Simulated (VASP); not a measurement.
# AlN (P6_3mc) in VASP: single point with LDA

Aim: the single point of AlN with LDA.

Everything below comes from runs of VASP 6.6.1. Logs are shortened: lines on timing, memory, paths and dates and some standing lists are left out, and cuts for length are marked.

### 1 The cell of the first run

The structure is hexagonal, space group P6_3mc (No. 186). Conventional cell: a = 3.175 Å, b = 3.175 Å, c = 4.924 Å, α = 90.00°, β = 90.00°, γ = 120.00°. Al (site symmetry 3m) has 4 N at 1.91 to 1.92 Å as nearest neighbours. Around N (site symmetry 3m) lie 4 Al at 1.91 to 1.92 Å.

### 2 Single point, LDA (biaxial strain +2%)

INCAR

```
SYSTEM = AlN
PREC = Accurate
ENCUT = 520
EDIFF = 1E-6
ISMEAR = 0
SIGMA = 0.01
LREAL = .FALSE.
LASPH = .TRUE.
NELM = 100
ALGO = Normal
ISIF = 2
LWAVE = .FALSE.
LCHARG = .FALSE.
GGA = CA
NBANDS = 16
LUSENCCL = .FALSE.
```

KPOINTS

```
regular mesh
0
G
  6 6 4
  0 0 0
```

POSCAR

```
AlN
1.0
    3.1752599988      0.0000000000      0.0000000000
   -1.5876299994      2.7498558226      0.0000000000
    0.0000000000      0.0000000000      4.9240198416
Al N
2 2
Direct
    0.3333333333      0.6666666667     -0.0036379844
    0.6666666667      0.3333333333      0.4963620156
    0.3333333333      0.6666666667      0.3836379844
    0.6666666667      0.3333333333      0.8836379844
```

Potentials or basis: VASP PAW LDA potentials, release 64 (Al, N).

Started as:

```bash
$ cat potpaw_LDA.64/Al/POTCAR potpaw_LDA.64/N/POTCAR > POTCAR
$ mpirun -np 1 vasp_std > vasp.out
```

OUTCAR:

```text
SYSTEM = AlN
   PREC = Accurate
   ENCUT = 520
   EDIFF = 1E-6
   ISMEAR = 0
   LREAL = .FALSE.
   LASPH = .TRUE.
   NELM = 100
   ISIF = 2
   GGA = CA

 ion  position               nearest neighbor table
   1  0.333  0.667  0.996-   3 1.91   4 1.92   4 1.92   4 1.92   2 3.07   2 3.07   2 3.07   2 3.07
                             2 3.07   2 3.07
   2  0.667  0.333  0.496-   4 1.91   3 1.92   3 1.92   3 1.92   1 3.07   1 3.07   1 3.07   1 3.07
                             1 3.07   1 3.07
   3  0.333  0.667  0.384-   1 1.91   2 1.92   2 1.92   2 1.92
   4  0.667  0.333  0.884-   2 1.91   1 1.92   1 1.92   1 1.92

  LATTYP: Found a hexagonal cell.
 ALAT       =     3.1752599988
 C/A-ratio  =     1.5507454015

  Lattice vectors:

 A1 = (   3.1752599988,   0.0000000000,   0.0000000000)
 A2 = (  -1.5876299994,   2.7498558226,   0.0000000000)
 A3 = (   0.0000000000,   0.0000000000,   4.9240198416)

Analysis of symmetry for initial positions (statically):
=====================================================================
 Subroutine PRICEL returns:
 Original cell was already a primitive cell.

 Routine SETGRP: Setting up the symmetry group for a
 hexagonal supercell.

 Subroutine GETGRP returns: Found 12 space group operations
 (whereof  6 operations were pure point group operations)
 out of a pool of 24 trial point group operations.

The static configuration has the point symmetry C_3v.
 The point group associated with its full space group is C_6v.

Analysis of symmetry for dynamics (positions and initial velocities):
=====================================================================
 Subroutine PRICEL returns:
 Original cell was already a primitive cell.

 Routine SETGRP: Setting up the symmetry group for a
 hexagonal supercell.

 Subroutine GETGRP returns: Found 12 space group operations
 (whereof  6 operations were pure point group operations)
 out of a pool of 24 trial point group operations.

The dynamic configuration has the point symmetry C_3v.
 The point group associated with its full space group is C_6v.

 Subroutine INISYM returns: Found 12 space group operations
 (whereof  6 operations are pure point group operations),
 and found     1 'primitive' translations

----------------------------------------------------------------------------------------

                                     Primitive cell

  volume of cell :      42.9941

  direct lattice vectors                    reciprocal lattice vectors
     3.175259999  0.000000000  0.000000000     0.314934840  0.181827715 -0.000000000
    -1.587629999  2.749855823  0.000000000     0.000000000  0.363655429  0.000000000
     0.000000000  0.000000000  4.924019842     0.000000000 -0.000000000  0.203086103

  length of vectors
     3.175259999  3.175259999  4.924019842     0.363655429  0.363655429  0.203086103

  position of ions in fractional coordinates (direct lattice)
     0.333333333  0.666666667  0.996362016
     0.666666667  0.333333333  0.496362016
     0.333333333  0.666666667  0.383637984
     0.666666667  0.333333333  0.883637984

  ion indices of the primitive-cell ions
   primitive index   ion index
                 1           1
                 2           2
                 3           3
                 4           4

----------------------------------------------------------------------------------------

 KPOINTS: regular mesh

Automatic generation of k-mesh.
 Grid dimensions read from file:
 generate k-points for:    6    6    4

 Generating k-lattice:

  Cartesian coordinates                     Fractional coordinates (reciprocal lattice)
     0.052489140  0.030304619 -0.000000000     0.166666667  0.000000000  0.000000000
     0.000000000  0.060609238  0.000000000     0.000000000  0.166666667  0.000000000
     0.000000000 -0.000000000  0.050771526     0.000000000  0.000000000  0.250000000

  Length of vectors
     0.060609238  0.060609238  0.050771526

  Shift w.r.t. Gamma in fractional coordinates (k-lattice)
     0.000000000  0.000000000  0.000000000

 Subroutine IBZKPT returns following result:
 ===========================================

 Found     21 irreducible k-points:

 Following reciprocal coordinates:
            Coordinates               Weight
  0.000000  0.000000  0.000000      1.000000
  0.166667  0.000000  0.000000      6.000000
  0.333333  0.000000  0.000000      6.000000
  0.500000  0.000000  0.000000      3.000000
  0.166667  0.166667  0.000000      6.000000
  0.333333  0.166667  0.000000     12.000000
[... 13 lines left out ...]
  0.333333  0.166667  0.500000     12.000000
  0.333333  0.333333  0.500000      2.000000
   k-points           NKPTS =     21   k-points in BZ     NKDIM =     21   number of bands    NBANDS=     16
   number of dos      NEDOS =    301   number of ions     NIONS =      4
   total plane-waves  NPLWV =  23040
   dimension x,y,z NGX =    24 NGY =   24 NGZ =   40
   dimension x,y,z NGXF=    48 NGYF=   48 NGZF=   80
   ions per type =               2   2
   NGX,Y,Z   is equivalent  to a cutoff of  12.57, 12.57, 13.50 a.u.
   NGXF,Y,Z  is equivalent  to a cutoff of  25.13, 25.13, 27.01 a.u.
 SYSTEM =  AlN
   PREC   = accura    normal or accurate (medium, high low for compatibility)
   ISTART =      0    job   : 0-new  1-cont  2-samecut
   ICHARG =      2    charge: 1-file 2-atom 10-const
   ISPIN  =      1    spin polarized calculation?
   LNONCOLLINEAR =      F non collinear calculations
   LSORBIT =      F    spin-orbit coupling
   LASPH  =      T    aspherical Exc in radial PAW
   ENCUT  =  520.0 eV  38.22 Ry    6.18 a.u.   5.90  5.90  9.16*2*pi/ulx,y,z
   NELM   =    100;   NELMIN=  2; NELMDL= -5     # of ELM steps
   EDIFF  = 0.1E-05   stopping-criterion for ELM
   LREAL  =      F    real-space projection
   EDIFFG = 0.1E-04   stopping-criterion for IOM
   NSW    =      0    number of steps for IOM
   IBRION =     -1    ionic relax: 0-MD 1-quasi-New 2-CG
   NFREE  =      0    steps in history (QN), initial steepest desc. (CG)
   ISIF   =      2    stress and relaxation
   ISYM   =      2    0-nonsym 1-usesym 2-fastsym
   POTIM  = 0.5000    time-step for ionic-motion
   TEBEG  =    0.0;   TEEND  =   0.0 temperature during run
   PSTRESS=    0.0 pullay stress
   NELECT =      16.0000    total number of electrons
   NUPDOWN=      -1.0000    fix difference up-down
   EMIN   =  10.00;   EMAX   =-10.00  energy-range for DOS
   EFERMI =   0.00;   METHOD = LEGACY
   ISMEAR =     0;   SIGMA  =   0.01  broadening in eV -4-tet -1-fermi 0-gaus
   EFERMI_NEDOS =   21; number of points for ismear=-14 and -15
   IALGO  =     38    algorithm
   IMIX   =      4    mixing-type and parameters
     AMIX     =   0.40;   BMIX     =  1.00
     AMIX_MAG =   1.60;   BMIX_MAG =  1.00
  volume/ion in A,a.u.               =      10.75        72.53
  Fermi-wavevector in a.u.,A,eV,Ry     =   1.177548  2.225242 18.866089  1.386618
  Thomas-Fermi vector in A             =   2.313892
   LORBIT       =      0    0 simple, 1 ext, 2 COOP (PROOUT), +10 PAW based schemes
   GGA     = CA    functional components
   LHFCALC =     F    Hartree Fock is set to
   AEXX    =    0.0000 exact exchange contribution
   IVDW    =     0    specifies the selected vdW correction
   LEPSILON=     F    determine dielectric tensor
   LRPA    =     F    only Hartree local field effects (RPA)
 non-spin polarized calculation
 Gauss-broadening in eV      SIGMA  =   0.01
  energy-cutoff  :      520.00
  volume of cell :       42.99
 maximum number of plane-waves:      1176
 NGX is ok and might be reduce to    24
   NGX = 11   NGY = 11   NGZ = 19

 number of electron      16.0000002 magnetization

 Free energy of the ion-electron system (eV)
  ---------------------------------------------------
  ext. energy  EPLUGINS =         0.00000000
  ---------------------------------------------------
  free energy    TOTEN  =       -32.75201460 eV

  energy without entropy =      -32.75201460  energy(sigma->0) =      -32.75201460

 E-fermi :   5.9226     XC(G=0): -11.1195

 val. band max:        5.7977967303   @ k =   0.0000   0.0000   0.0000
 cond. band min:       9.6056775240   @ k =   0.0000   0.0000   0.0000
 fundamental gap:      3.8078807937
 Fermi energy:         5.9225905224

 k-point     1 :       0.0000    0.0000    0.0000
  band No.  band energies     occupation
      1      -9.2415      2.00000
      2      -6.9747      2.00000
      3      -0.1864      2.00000
      4       4.6075      2.00000
      5       4.6075      2.00000
      6       5.3490      2.00000
[... 8 lines left out ...]
     15      18.0825      0.00000
     16      18.8643      0.00000

 k-point     2 :       0.1667    0.0000    0.0000
  band No.  band energies     occupation
      1      -8.9076      2.00000
      2      -6.8095      2.00000
      3       0.2092      2.00000
      4       3.2451      2.00000
      5       4.1079      2.00000
      6       4.2216      2.00000
[... 8 lines left out ...]
     15      17.5901      0.00000
     16      17.9345      0.00000

 k-point     3 :       0.3333    0.0000    0.0000
  band No.  band energies     occupation
      1      -8.0418      2.00000
      2      -6.5391      2.00000
      3       1.1343      2.00000
      4       1.3029      2.00000
      5       2.3763      2.00000
      6       3.6428      2.00000
[... 8 lines left out ...]
     15      17.3870      0.00000
     16      19.2702      0.00000

 k-point     4 :       0.5000    0.0000    0.0000
  band No.  band energies     occupation
      1      -7.3328      2.00000
      2      -6.5942      2.00000
      3       0.2472      2.00000
      4       1.5816      2.00000
      5       2.3328      2.00000
      6       3.4025      2.00000
[... 8 lines left out ...]
     15      17.9738      0.00000
     16      20.4073      0.00000
[... 267 lines left out ...]
 k-point    19 :       0.1667    0.1667    0.5000
  band No.  band energies     occupation
      1      -7.5418      2.00000
      2      -7.5418      2.00000
      3       1.4097      2.00000
      4       1.4097      2.00000
      5       3.7928      2.00000
      6       3.7928      2.00000
[... 8 lines left out ...]
     15      18.0398      0.00000
     16      18.0398      0.00000

 k-point    20 :       0.3333    0.1667    0.5000
  band No.  band energies     occupation
      1      -6.9488      2.00000
      2      -6.9488      2.00000
      3       0.4694      2.00000
      4       0.4694      2.00000
      5       2.9776      2.00000
      6       2.9776      2.00000
[... 8 lines left out ...]
     15      18.5825      0.00000
     16      18.5825      0.00000

 k-point    21 :       0.3333    0.3333    0.5000
  band No.  band energies     occupation
      1      -6.7344      2.00000
      2      -6.7344      2.00000
      3       0.7307      2.00000
      4       0.7307      2.00000
      5       1.8186      2.00000
      6       1.8186      2.00000
[... 8 lines left out ...]
     15      19.1090      0.00000
     16      19.1090      0.00000

------------------------ aborting loop because EDIFF is reached ----------------------------------------

  FORCE on cell =-STRESS in cart. coord.  units (eV):
  Direction    XX          YY          ZZ          XY          YZ          ZX
  --------------------------------------------------------------------------------------
  -------------------------------------------------------------------------------------
  Total       -3.3994160     -3.3994160     -1.0366780      0.0000000     -0.0000000     -0.0000000
  in kB     -126.6793662   -126.6793662    -38.6318462      0.0000000     -0.0000000     -0.0000000
  external PRESSURE =     -97.3301929 kB  Pullay stress =       0.0000000 kB

 VOLUME and BASIS-vectors are now :
 -----------------------------------------------------------------------------
  energy-cutoff  :      520.00
  volume of cell :       42.99
      direct lattice vectors                 reciprocal lattice vectors
     3.175259999  0.000000000  0.000000000     0.314934840  0.181827715 -0.000000000
    -1.587629999  2.749855823  0.000000000     0.000000000  0.363655429  0.000000000
     0.000000000  0.000000000  4.924019842     0.000000000 -0.000000000  0.203086103

 POSITION                                       TOTAL-FORCE (eV/Angst)
 -----------------------------------------------------------------------------------
     -0.00000      1.83324      4.90611        -0.000000     -0.000000     -0.007792
      1.58763      0.91662      2.44410         0.000000     -0.000000     -0.007792
     -0.00000      1.83324      1.88904        -0.000000      0.000000      0.007792
      1.58763      0.91662      4.35105         0.000000     -0.000000      0.007792
 -----------------------------------------------------------------------------------
    total drift:                               -0.000000     -0.000000     -0.001084

  FREE ENERGIE OF THE ION-ELECTRON SYSTEM (eV)
  ---------------------------------------------------
  free  energy   TOTEN  =       -32.7520145969 eV

  energy  without entropy=      -32.7520145969  energy(sigma->0) =      -32.75201460
```

Run time: 30 s. Hardware: 1 × NVIDIA H100 80GB with 1 thread of Intel Xeon Platinum 8481C at 2.70GHz (Sapphire Rapids), shared host; peak memory 1.1 GiB.

What came out:

```
Free energy            : -32.7520 eV
Pressure               : -9.7 GPa
Largest force          : 0.008 eV/Å
Band gap on the k mesh : 3.81 eV, direct
```

Forces on the atoms (eV/Å):
```
Al   0.000  0.000 -0.008
Al   0.000  0.000 -0.008
N    0.000  0.000  0.008
N    0.000  0.000  0.008
```

Levels at points of the mesh, in eV from the valence-band top:
| k point | band 6 | band 7 | band 8 | band 9 | band 10 | band 11 |
| --- | --- | --- | --- | --- | --- | --- |
| (0.00, 0.00, 0.00) | -0.45 | -0.45 | 0.00 | 3.81 | 5.83 | 10.26 |
| (0.50, 0.00, 0.00) | -2.40 | -1.89 | -0.87 | 5.22 | 5.68 | 7.64 |
| (0.00, 0.00, 0.50) | -0.83 | -0.83 | -0.83 | 5.90 | 5.90 | 9.87 |
| (0.50, 0.00, 0.50) | -1.72 | -1.40 | -1.40 | 5.01 | 5.01 | 8.75 |
